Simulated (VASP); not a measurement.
# Cs3ScCl6 (Fm-3m) in VASP: a series of runs

Cs3ScCl6 is run at these levels: PBEsol, r2SCAN+rVV10; tasks: single point, relaxation of cell and atoms.

All numbers are computed with VASP 6.6.1; they aren't measurements. Logs are shortened: lines on timing, memory, paths and dates and some standing lists are left out, and cuts for length are marked.

## Step 1: The cell of the first run

Symmetry: Fm-3m, No. 225, cubic system. The conventional cell has a = 11.308 Å, b = 11.308 Å, c = 11.308 Å, α = 90.00°, β = 90.00°, γ = 90.00°. Cs (site symmetry -43m) has 12 Cl at 4.01 Å and 4 Cs at 4.90 Å and 4 Sc at 4.90 Å within 5.3 Å. Within 4.2 Å of Cs (site symmetry m-3m) lie 6 Cl at 3.19 Å. Within 3.3 Å of Sc (site symmetry m-3m) lie 6 Cl at 2.47 Å. Within 3.3 Å of Cl (site symmetry 4mm) lie 1 Sc at 2.47 Å and 1 Cs at 3.19 Å.

## Step 2: Single point, PBEsol

Contents of INCAR:

```
ALGO = Normal ; EDIFF = 1E-6
ENCUT = 520 ; GGA = PS
ISIF = 2 ; ISMEAR = -1
LASPH = True ; LCHARG = False
LREAL = False ; LWAVE = False
NBANDS = 51 ; NELM = 100
PREC = Accurate ; SIGMA = 0.03
```

Contents of KPOINTS:

```
k-points
0
Gamma
  4 4 4
```

Contents of POSCAR:

```
Cs3ScCl6
1.0
    0.0000000000      5.6539073450      5.6539073450
    5.6539073450      0.0000000000      5.6539073450
    5.6539073450      5.6539073450      0.0000000000
Cs Sc Cl
3 1 6
Direct
    0.7500000000      0.7500000000      0.7500000000
    0.2500000000      0.2500000000      0.2500000000
    0.5000000000      0.5000000000      0.5000000000
    0.0000000000      0.0000000000      0.0000000000
    0.7818587203      0.2181412797      0.2181412797
    0.2181412797      0.2181412797      0.7818587203
    0.2181412797      0.7818587203      0.7818587203
    0.2181412797      0.7818587203      0.2181412797
    0.7818587203      0.2181412797      0.7818587203
    0.7818587203      0.7818587203      0.2181412797
```

Potentials or basis: VASP PAW PBE potentials, release 64 (Cs_sv, Sc_sv, Cl).

On the command line:

```sh
$ cat potpaw_PBE.64/Cs_sv/POTCAR potpaw_PBE.64/Sc_sv/POTCAR potpaw_PBE.64/Cl/POTCAR > POTCAR
$ mpirun -np 1 vasp_std > vasp.out
```

OUTCAR:

```text
EDIFF = 1E-6
   ENCUT = 520
   GGA = PS
   ISIF = 2
   ISMEAR = -1
   LASPH = True
   LREAL = False
   NELM = 100
   PREC = Accurate

 ion  position               nearest neighbor table
   1  0.750  0.750  0.750-
   2  0.250  0.250  0.250-
   3  0.500  0.500  0.500-
   4  0.000  0.000  0.000-   5 2.47   6 2.47   7 2.47   8 2.47   9 2.47  10 2.47
   5  0.782  0.218  0.218-   4 2.47
   6  0.218  0.218  0.782-   4 2.47
   7  0.218  0.782  0.782-   4 2.47
   8  0.218  0.782  0.218-   4 2.47
   9  0.782  0.218  0.782-   4 2.47
  10  0.782  0.782  0.218-   4 2.47

  LATTYP: Found a face centered cubic cell.
 ALAT       =    11.3078146900

  Lattice vectors:

 A1 = (   0.0000000000,   5.6539073450,   5.6539073450)
 A2 = (   5.6539073450,   0.0000000000,   5.6539073450)
 A3 = (   5.6539073450,   5.6539073450,   0.0000000000)

Analysis of symmetry for initial positions (statically):
=====================================================================
 Subroutine PRICEL returns:
 Original cell was already a primitive cell.

 Routine SETGRP: Setting up the symmetry group for a
 face centered cubic supercell.

 Subroutine GETGRP returns: Found 48 space group operations
 (whereof 48 operations were pure point group operations)
 out of a pool of 48 trial point group operations.

The static configuration has the point symmetry O_h .

Analysis of symmetry for dynamics (positions and initial velocities):
=====================================================================
 Subroutine PRICEL returns:
 Original cell was already a primitive cell.

 Routine SETGRP: Setting up the symmetry group for a
 face centered cubic supercell.

 Subroutine GETGRP returns: Found 48 space group operations
 (whereof 48 operations were pure point group operations)
 out of a pool of 48 trial point group operations.

The dynamic configuration has the point symmetry O_h .

 Subroutine INISYM returns: Found 48 space group operations
 (whereof 48 operations are pure point group operations),
 and found     1 'primitive' translations

----------------------------------------------------------------------------------------

                                     Primitive cell

  volume of cell :     361.4732

  direct lattice vectors                    reciprocal lattice vectors
     0.000000000  5.653907345  5.653907345    -0.088434417  0.088434417  0.088434417
     5.653907345  0.000000000  5.653907345     0.088434417 -0.088434417  0.088434417
     5.653907345  5.653907345  0.000000000     0.088434417  0.088434417 -0.088434417

  length of vectors
     7.995832448  7.995832448  7.995832448     0.153172903  0.153172903  0.153172903

  position of ions in fractional coordinates (direct lattice)
     0.750000000  0.750000000  0.750000000
     0.250000000  0.250000000  0.250000000
     0.500000000  0.500000000  0.500000000
     0.000000000  0.000000000  0.000000000
     0.781858720  0.218141280  0.218141280
     0.218141280  0.218141280  0.781858720
     0.218141280  0.781858720  0.781858720
     0.218141280  0.781858720  0.218141280
     0.781858720  0.218141280  0.781858720
     0.781858720  0.781858720  0.218141280

  ion indices of the primitive-cell ions
   primitive index   ion index
                 1           1
                 2           2
                 3           3
                 4           4
                 5           5
                 6           6
                 7           7
                 8           8
                 9           9
                10          10

----------------------------------------------------------------------------------------

 KPOINTS: k-points

Automatic generation of k-mesh.
 Grid dimensions read from file:
 generate k-points for:    4    4    4

 Generating k-lattice:

  Cartesian coordinates                     Fractional coordinates (reciprocal lattice)
    -0.022108604  0.022108604  0.022108604     0.250000000  0.000000000  0.000000000
     0.022108604 -0.022108604  0.022108604     0.000000000  0.250000000  0.000000000
[... 49 lines left out ...]

  energy without entropy =      -42.04746291  energy(sigma->0) =      -42.04746291

 E-fermi :  -0.2906     XC(G=0):  -7.7215

 val. band max:       -1.0446429354   @ k =   0.0000   0.0000   0.0000
 cond. band min:       3.1103758535   @ k =   0.5000   0.5000   0.0000
 fundamental gap:      4.1550187889
 Fermi energy:        -0.2905687377

 k-point     1 :       0.0000    0.0000    0.0000
  band No.  band energies     occupation
      1     -48.6265      2.00000
      2     -27.3515      2.00000
      3     -27.3515      2.00000
      4     -27.3515      2.00000
      5     -20.5883      2.00000
      6     -20.5834      2.00000
[... 43 lines left out ...]
     50       5.7282      0.00000
     51       5.7706      0.00000

 k-point     2 :       0.2500    0.0000    0.0000
  band No.  band energies     occupation
      1     -48.6265      2.00000
      2     -27.3515      2.00000
      3     -27.3515      2.00000
      4     -27.3515      2.00000
      5     -20.5874      2.00000
      6     -20.5840      2.00000
[... 43 lines left out ...]
     50       5.8137      0.00000
     51       5.8427      0.00000

 k-point     3 :       0.5000    0.0000    0.0000
  band No.  band energies     occupation
      1     -48.6265      2.00000
      2     -27.3515      2.00000
      3     -27.3515      2.00000
      4     -27.3515      2.00000
      5     -20.5856      2.00000
      6     -20.5855      2.00000
[... 43 lines left out ...]
     50       5.8692      0.00000
     51       5.9870      0.00000
[... 163 lines left out ...]
 k-point     7 :       0.5000    0.5000    0.0000
  band No.  band energies     occupation
      1     -48.6265      2.00000
      2     -27.3515      2.00000
      3     -27.3515      2.00000
      4     -27.3515      2.00000
      5     -20.5862      2.00000
      6     -20.5847      2.00000
[... 43 lines left out ...]
     50       6.1645      0.00000
     51       6.2105      0.00000

 k-point     8 :      -0.2500    0.5000    0.2500
  band No.  band energies     occupation
      1     -48.6265      2.00000
      2     -27.3515      2.00000
      3     -27.3515      2.00000
      4     -27.3515      2.00000
      5     -20.5855      2.00000
      6     -20.5855      2.00000
[... 43 lines left out ...]
     50       6.1773      0.00000
     51       6.1834      0.00000

------------------------ aborting loop because EDIFF is reached ----------------------------------------

  FORCE on cell =-STRESS in cart. coord.  units (eV):
  Direction    XX          YY          ZZ          XY          YZ          ZX
  --------------------------------------------------------------------------------------
  -------------------------------------------------------------------------------------
  Total        0.1045056      0.1045056      0.1045056      0.0000000      0.0000000     -0.0000000
  in kB        0.4632058      0.4632058      0.4632058      0.0000000      0.0000000     -0.0000000
  external PRESSURE =       0.4632058 kB  Pullay stress =       0.0000000 kB

 VOLUME and BASIS-vectors are now :
 -----------------------------------------------------------------------------
  energy-cutoff  :      520.00
  volume of cell :      361.47
      direct lattice vectors                 reciprocal lattice vectors
     0.000000000  5.653907345  5.653907345    -0.088434417  0.088434417  0.088434417
     5.653907345  0.000000000  5.653907345     0.088434417 -0.088434417  0.088434417
     5.653907345  5.653907345  0.000000000     0.088434417  0.088434417 -0.088434417

 POSITION                                       TOTAL-FORCE (eV/Angst)
 -----------------------------------------------------------------------------------
      8.48086      8.48086      8.48086         0.000000     -0.000000     -0.000000
      2.82695      2.82695      2.82695         0.000000     -0.000000     -0.000000
      5.65391      5.65391      5.65391         0.000000     -0.000000     -0.000000
      0.00000      0.00000      0.00000         0.000000     -0.000000     -0.000000
      2.46670      5.65391      5.65391         0.014443     -0.000000     -0.000000
      5.65391      5.65391      2.46670         0.000000     -0.000000      0.014443
      8.84111      5.65391      5.65391        -0.014443     -0.000000     -0.000000
      5.65391      2.46670      5.65391         0.000000      0.014443     -0.000000
      5.65391      8.84111      5.65391         0.000000     -0.014443     -0.000000
      5.65391      5.65391      8.84111         0.000000     -0.000000     -0.014443
 -----------------------------------------------------------------------------------
    total drift:                               -0.000000      0.000000      0.000000

  FREE ENERGIE OF THE ION-ELECTRON SYSTEM (eV)
  ---------------------------------------------------
  free  energy   TOTEN  =       -42.0474629081 eV

  energy  without entropy=      -42.0474629081  energy(sigma->0) =      -42.04746291
```

It took 2.4 min on 1 thread of AMD EPYC 9R45 (Zen 5), shared host; peak memory 0.53 GiB.

What came out:

```
Free energy            : -42.0475 eV
Pressure               : 0.0 GPa
Largest force          : 0.014 eV/Å
Band gap on the k mesh : 4.16 eV (least direct gap 4.17 eV)
```

Forces on the atoms (eV/Å):
```
Cs   0.000  0.000  0.000
Cs   0.000  0.000  0.000
Cs   0.000  0.000  0.000
Sc   0.000  0.000  0.000
Cl   0.014  0.000  0.000
Cl   0.000  0.000  0.014
Cl  -0.014  0.000  0.000
Cl   0.000  0.014  0.000
Cl   0.000 -0.014  0.000
Cl   0.000  0.000 -0.014
```

Levels at points of the mesh, in eV from the valence-band top:
| k point | band 36 | band 37 | band 38 | band 39 | band 40 | band 41 | band 42 | band 43 | band 44 | band 45 |
| --- | --- | --- | --- | --- | --- | --- | --- | --- | --- | --- |
| (0.00, 0.00, 0.00) | -0.24 | -0.24 | 0.00 | 0.00 | 0.00 | 4.20 | 4.20 | 4.20 | 4.89 | 5.74 |
| (0.50, 0.00, 0.00) | -0.42 | -0.42 | -0.12 | -0.12 | -0.10 | 4.32 | 4.37 | 4.37 | 6.09 | 6.09 |
| (0.50, 0.50, 0.00) | -0.30 | -0.30 | -0.26 | -0.26 | -0.01 | 4.15 | 4.46 | 4.46 | 5.58 | 5.76 |

Caveat: the PAW data sets were made with another functional, which shifts forces and pressure a little; spin-orbit coupling is left out, which moves the levels of the heavy elements. A k mesh can miss the band edges.

## Step 3: Relaxation of cell and atoms, PBEsol

This run uses another cell than the first one, of 38.67 Å³/atom.

Contents of INCAR:

```
SYSTEM = Cs3ScCl6
PREC     = Accurate       ! precision mode
ENCUT    = 600            ! plane-wave cutoff, eV
EDIFF    = 1E-6           ! SCF threshold, eV
ISMEAR   = -1             ! smearing method
SIGMA    = 0.03           ! smearing width, eV
LREAL    = .False.        ! projectors in reciprocal space
LASPH    = .True.         ! aspherical terms in the spheres
NELM     = 100            ! most SCF steps
ALGO     = Normal         ! electronic algorithm
ISIF     = 3              ! what is computed and relaxed
LWAVE    = .False.        ! write WAVECAR
LCHARG   = .False.        ! write CHGCAR
GGA      = PS             ! functional
IBRION   = 2              ! ionic algorithm
NSW      = 100            ! ionic steps
EDIFFG   = -0.01          ! ionic threshold
```

Contents of KPOINTS:

```
regular mesh
0
Gamma
  4 4 4
  0 0 0
```

Contents of POSCAR:

```
Cs3ScCl6
1.0
    0.0000000000      5.7824260000      5.7824260000
    5.7824260000      0.0000000000      5.7824260000
    5.7824260000      5.7824260000      0.0000000000
Cs Sc Cl
3 1 6
Direct
    0.7500000000      0.7500000000      0.7500000000
    0.2500000000      0.2500000000      0.2500000000
    0.5000000000      0.5000000000      0.5000000000
    0.0000000000      0.0000000000      0.0000000000
    0.7835040000      0.2164960000      0.2164960000
    0.2164960000      0.2164960000      0.7835040000
    0.2164960000      0.7835040000      0.7835040000
    0.2164960000      0.7835040000      0.2164960000
    0.7835040000      0.2164960000      0.7835040000
    0.7835040000      0.7835040000      0.2164960000
```

Potentials or basis: VASP PAW PBE potentials, release 64 (Cs_sv, Sc_sv, Cl).

On the command line:

```sh
$ cat potpaw_PBE.64/Cs_sv/POTCAR potpaw_PBE.64/Sc_sv/POTCAR potpaw_PBE.64/Cl/POTCAR > POTCAR
$ mpirun -np 1 vasp_std > vasp.out
```

Run time: 14 min. Hardware: 1 thread of AMD EPYC 9R45 (Zen 5), shared host; peak memory 0.81 GiB.

It converged, with:

```yaml
Free_energy: -42.0507 eV
Relaxed_volume: 36.26 Å³/atom
Relaxed_cell: a = 8.004 Å, b = 8.004 Å, c = 8.004 Å, α = 60.00°, β = 60.00°, γ = 60.00°
Space_group_after_relaxing_to_0.1_Å: Fm-3m (No. 225)
Energy_gained_by_relaxing: 7.9 meV/atom
Ionic_steps: 6
Pressure_after_relaxing: 0.0 GPa
Largest_force_after_relaxing: 0.004 eV/Å
Band_gap_on_the_k_mesh: 4.15 eV (least direct gap 4.16 eV)
```

Forces on the atoms (eV/Å):
```
Cs   0.000  0.000  0.000
Cs   0.000  0.000  0.000
Cs   0.000  0.000  0.000
Sc   0.000  0.000  0.000
Cl   0.004  0.000  0.000
Cl   0.000  0.000  0.004
Cl  -0.004  0.000  0.000
Cl   0.000  0.004  0.000
Cl   0.000 -0.004  0.000
Cl   0.000  0.000 -0.004
```

Step by step:
```
step  energy change (eV)  largest force (eV/Å)  pressure (GPa)  volume (Å³)
   1              0.0000                0.1325           -1.09       386.69
   2             -0.0617                0.1344           -0.23       372.11
   3             -0.0630                0.1821           -0.08       369.77
   4             -0.0717                0.1244           -0.06       367.38
   5             -0.0772                0.0554            0.05       360.25
   6             -0.0789                0.0043            0.01       362.60
```

Final structure:
```yaml
crystal:
  lattice:
    - [0.00000, 5.65980, 5.65980]
    - [5.65980, 0.00000, 5.65980]
    - [5.65980, 5.65980, 0.00000]
  atoms:
    - { symbol: Cs, position: [0.75000, 0.75000, 0.75000] }
    - { symbol: Cs, position: [0.25000, 0.25000, 0.25000] }
    - { symbol: Cs, position: [0.50000, 0.50000, 0.50000] }
    - { symbol: Sc, position: [0.00000, 0.00000, 0.00000] }
    - { symbol: Cl, position: [0.78192, 0.21808, 0.21808] }
    - { symbol: Cl, position: [0.21808, 0.21808, 0.78192] }
    - { symbol: Cl, position: [0.21808, 0.78192, 0.78192] }
    - { symbol: Cl, position: [0.21808, 0.78192, 0.21808] }
    - { symbol: Cl, position: [0.78192, 0.21808, 0.78192] }
    - { symbol: Cl, position: [0.78192, 0.78192, 0.21808] }
```

Levels at points of the mesh, in eV from the valence-band top:
```
           k point  band 36  band 37  band 38  band 39  band 40  band 41  band 42  band 43  band 44  band 45
(0.00, 0.00, 0.00)    -0.24    -0.24     0.00     0.00     0.00     4.19     4.19     4.19     4.88     5.72
(0.50, 0.00, 0.00)    -0.41    -0.41    -0.12    -0.12    -0.10     4.31     4.36     4.36     6.07     6.07
(0.50, 0.50, 0.00)    -0.29    -0.29    -0.27    -0.27    -0.01     4.15     4.46     4.46     5.56     5.75
```

Caveat: the PAW data sets were made with another functional, which shifts forces and pressure a little; spin-orbit coupling is left out, which moves the levels of the heavy elements.

## Step 4: Single point, r2SCAN+rVV10

This run uses another cell than the first one, of 36.23 Å³/atom.

Contents of POSCAR:

```
Cs3ScCl6
1.0
    0.0000000000      5.6581176657      5.6581176657
    5.6581176657      0.0000000000      5.6581176657
    5.6581176657      5.6581176657      0.0000000000
Cs Sc Cl
3 1 6
Direct
    0.7500000000      0.7500000000      0.7500000000
    0.2500000000      0.2500000000      0.2500000000
    0.5000000000      0.5000000000      0.5000000000
    0.0000000000      0.0000000000      0.0000000000
    0.7813220994      0.2186779006      0.2186779006
    0.2186779006      0.2186779006      0.7813220994
    0.2186779006      0.7813220994      0.7813220994
    0.2186779006      0.7813220994      0.2186779006
    0.7813220994      0.2186779006      0.7813220994
    0.7813220994      0.7813220994      0.2186779006
```

Contents of INCAR.step1:

```
ALGO = Normal
EDIFF = 1E-4
ENCUT = 520
GGA = PE
ISMEAR = -1
LASPH = T
LCHARG = F
LREAL = F
LWAVE = T
NBANDS = 51
NELM = 100
PREC = Accurate
SIGMA = 0.03
```

Contents of INCAR.step2:

```
ALGO = Normal
BPARAM = 11.95
CPARAM = 0.0093
EDIFF = 1E-6
ENCUT = 520
ISIF = 2
ISMEAR = -1
ISTART = 1
IVDW_NL = 2
LASPH = T
LCHARG = T
LELF = T
LMIXTAU = T
LREAL = F
LUSE_VDW = T
LVHAR = T
LWAVE = F
METAGGA = R2SCAN
NBANDS = 51
NELM = 100
PREC = Accurate
SIGMA = 0.03
```

Contents of KPOINTS:

```
k-points
0
Gamma
  4 4 4
```

On the command line:

```sh
$ cat potpaw_PBE.64/Cs_sv/POTCAR potpaw_PBE.64/Sc_sv/POTCAR potpaw_PBE.64/Cl/POTCAR > POTCAR
$ cp INCAR.step1 INCAR
$ mpirun -np 1 vasp_std > vasp.out
$ cp INCAR.step2 INCAR
$ mpirun -np 1 vasp_std > vasp.out
```

Wall time 12 min (1 thread of AMD EPYC 9R45 (Zen 5), shared host); peak memory 1.4 GiB.

It converged, with:

```yaml
Free_energy: -143.4021 eV
Pressure: 0.1 GPa
Largest_force: 0.021 eV/Å
Band_gap_on_the_k_mesh: 4.68 eV (least direct gap 4.69 eV)
```

Forces in eV/Å, atoms in the order of the input:
```
Cs   0.000  0.000  0.000
Cs   0.000  0.000  0.000
Cs   0.000  0.000  0.000
Sc   0.000  0.000  0.000
Cl   0.021  0.000  0.000
Cl   0.000  0.000  0.021
Cl  -0.021  0.000  0.000
Cl   0.000  0.021  0.000
Cl   0.000 -0.021  0.000
Cl   0.000  0.000 -0.021
```

Levels at points of the mesh, in eV from the valence-band top:
```tsv
k point	band 36	band 37	band 38	band 39	band 40	band 41	band 42	band 43	band 44	band 45
(0.00, 0.00, 0.00)	-0.24	-0.24	0.00	0.00	0.00	4.72	4.72	4.72	5.58	6.20
(0.50, 0.00, 0.00)	-0.41	-0.41	-0.12	-0.12	-0.10	4.84	4.89	4.89	6.51	6.51
(0.50, 0.50, 0.00)	-0.29	-0.29	-0.27	-0.27	-0.01	4.68	4.98	4.98	6.08	6.22
```

Caveat: the PAW data sets were made with another functional, which shifts forces and pressure a little; spin-orbit coupling is left out, which moves the levels of the heavy elements. A k mesh can miss the band edges.

## Step 5: The runs side by side

| task | level | cell | cutoff (eV) | gap on the mesh (eV) | pressure (GPa) | largest force (eV/Å) |
| --- | --- | --- | --- | --- | --- | --- |
| single point | PBEsol | a = 7.996 Å, angles 60.0°, 10 atoms, atomic positions A | 520 | 4.16 | 0.0 | 0.01 |
| relaxation of cell and atoms | PBEsol | relaxed from a = 8.178 Å, angles 60.0°, 10 atoms, atomic positions B | 600 | 4.15 | 0.0 | - |
| single point | r2SCAN+rVV10 | a = 8.002 Å, angles 60.0°, 10 atoms, atomic positions A | 520 | 4.68 | 0.1 | 0.02 |

Alike in all rows: potentials or basis VASP PAW PBE potentials, release 64 (Cs_sv, Sc_sv, Cl); no spin polarisation; k mesh 4 × 4 × 4; smearing fermi-dirac 0.03 eV.

Caveats: the PAW data sets were made with another functional, which shifts forces and pressure a little; spin-orbit coupling is left out, which moves the levels of the heavy elements.

Total energies depend on the potentials used, so only differences within one code and one set of settings carry meaning.
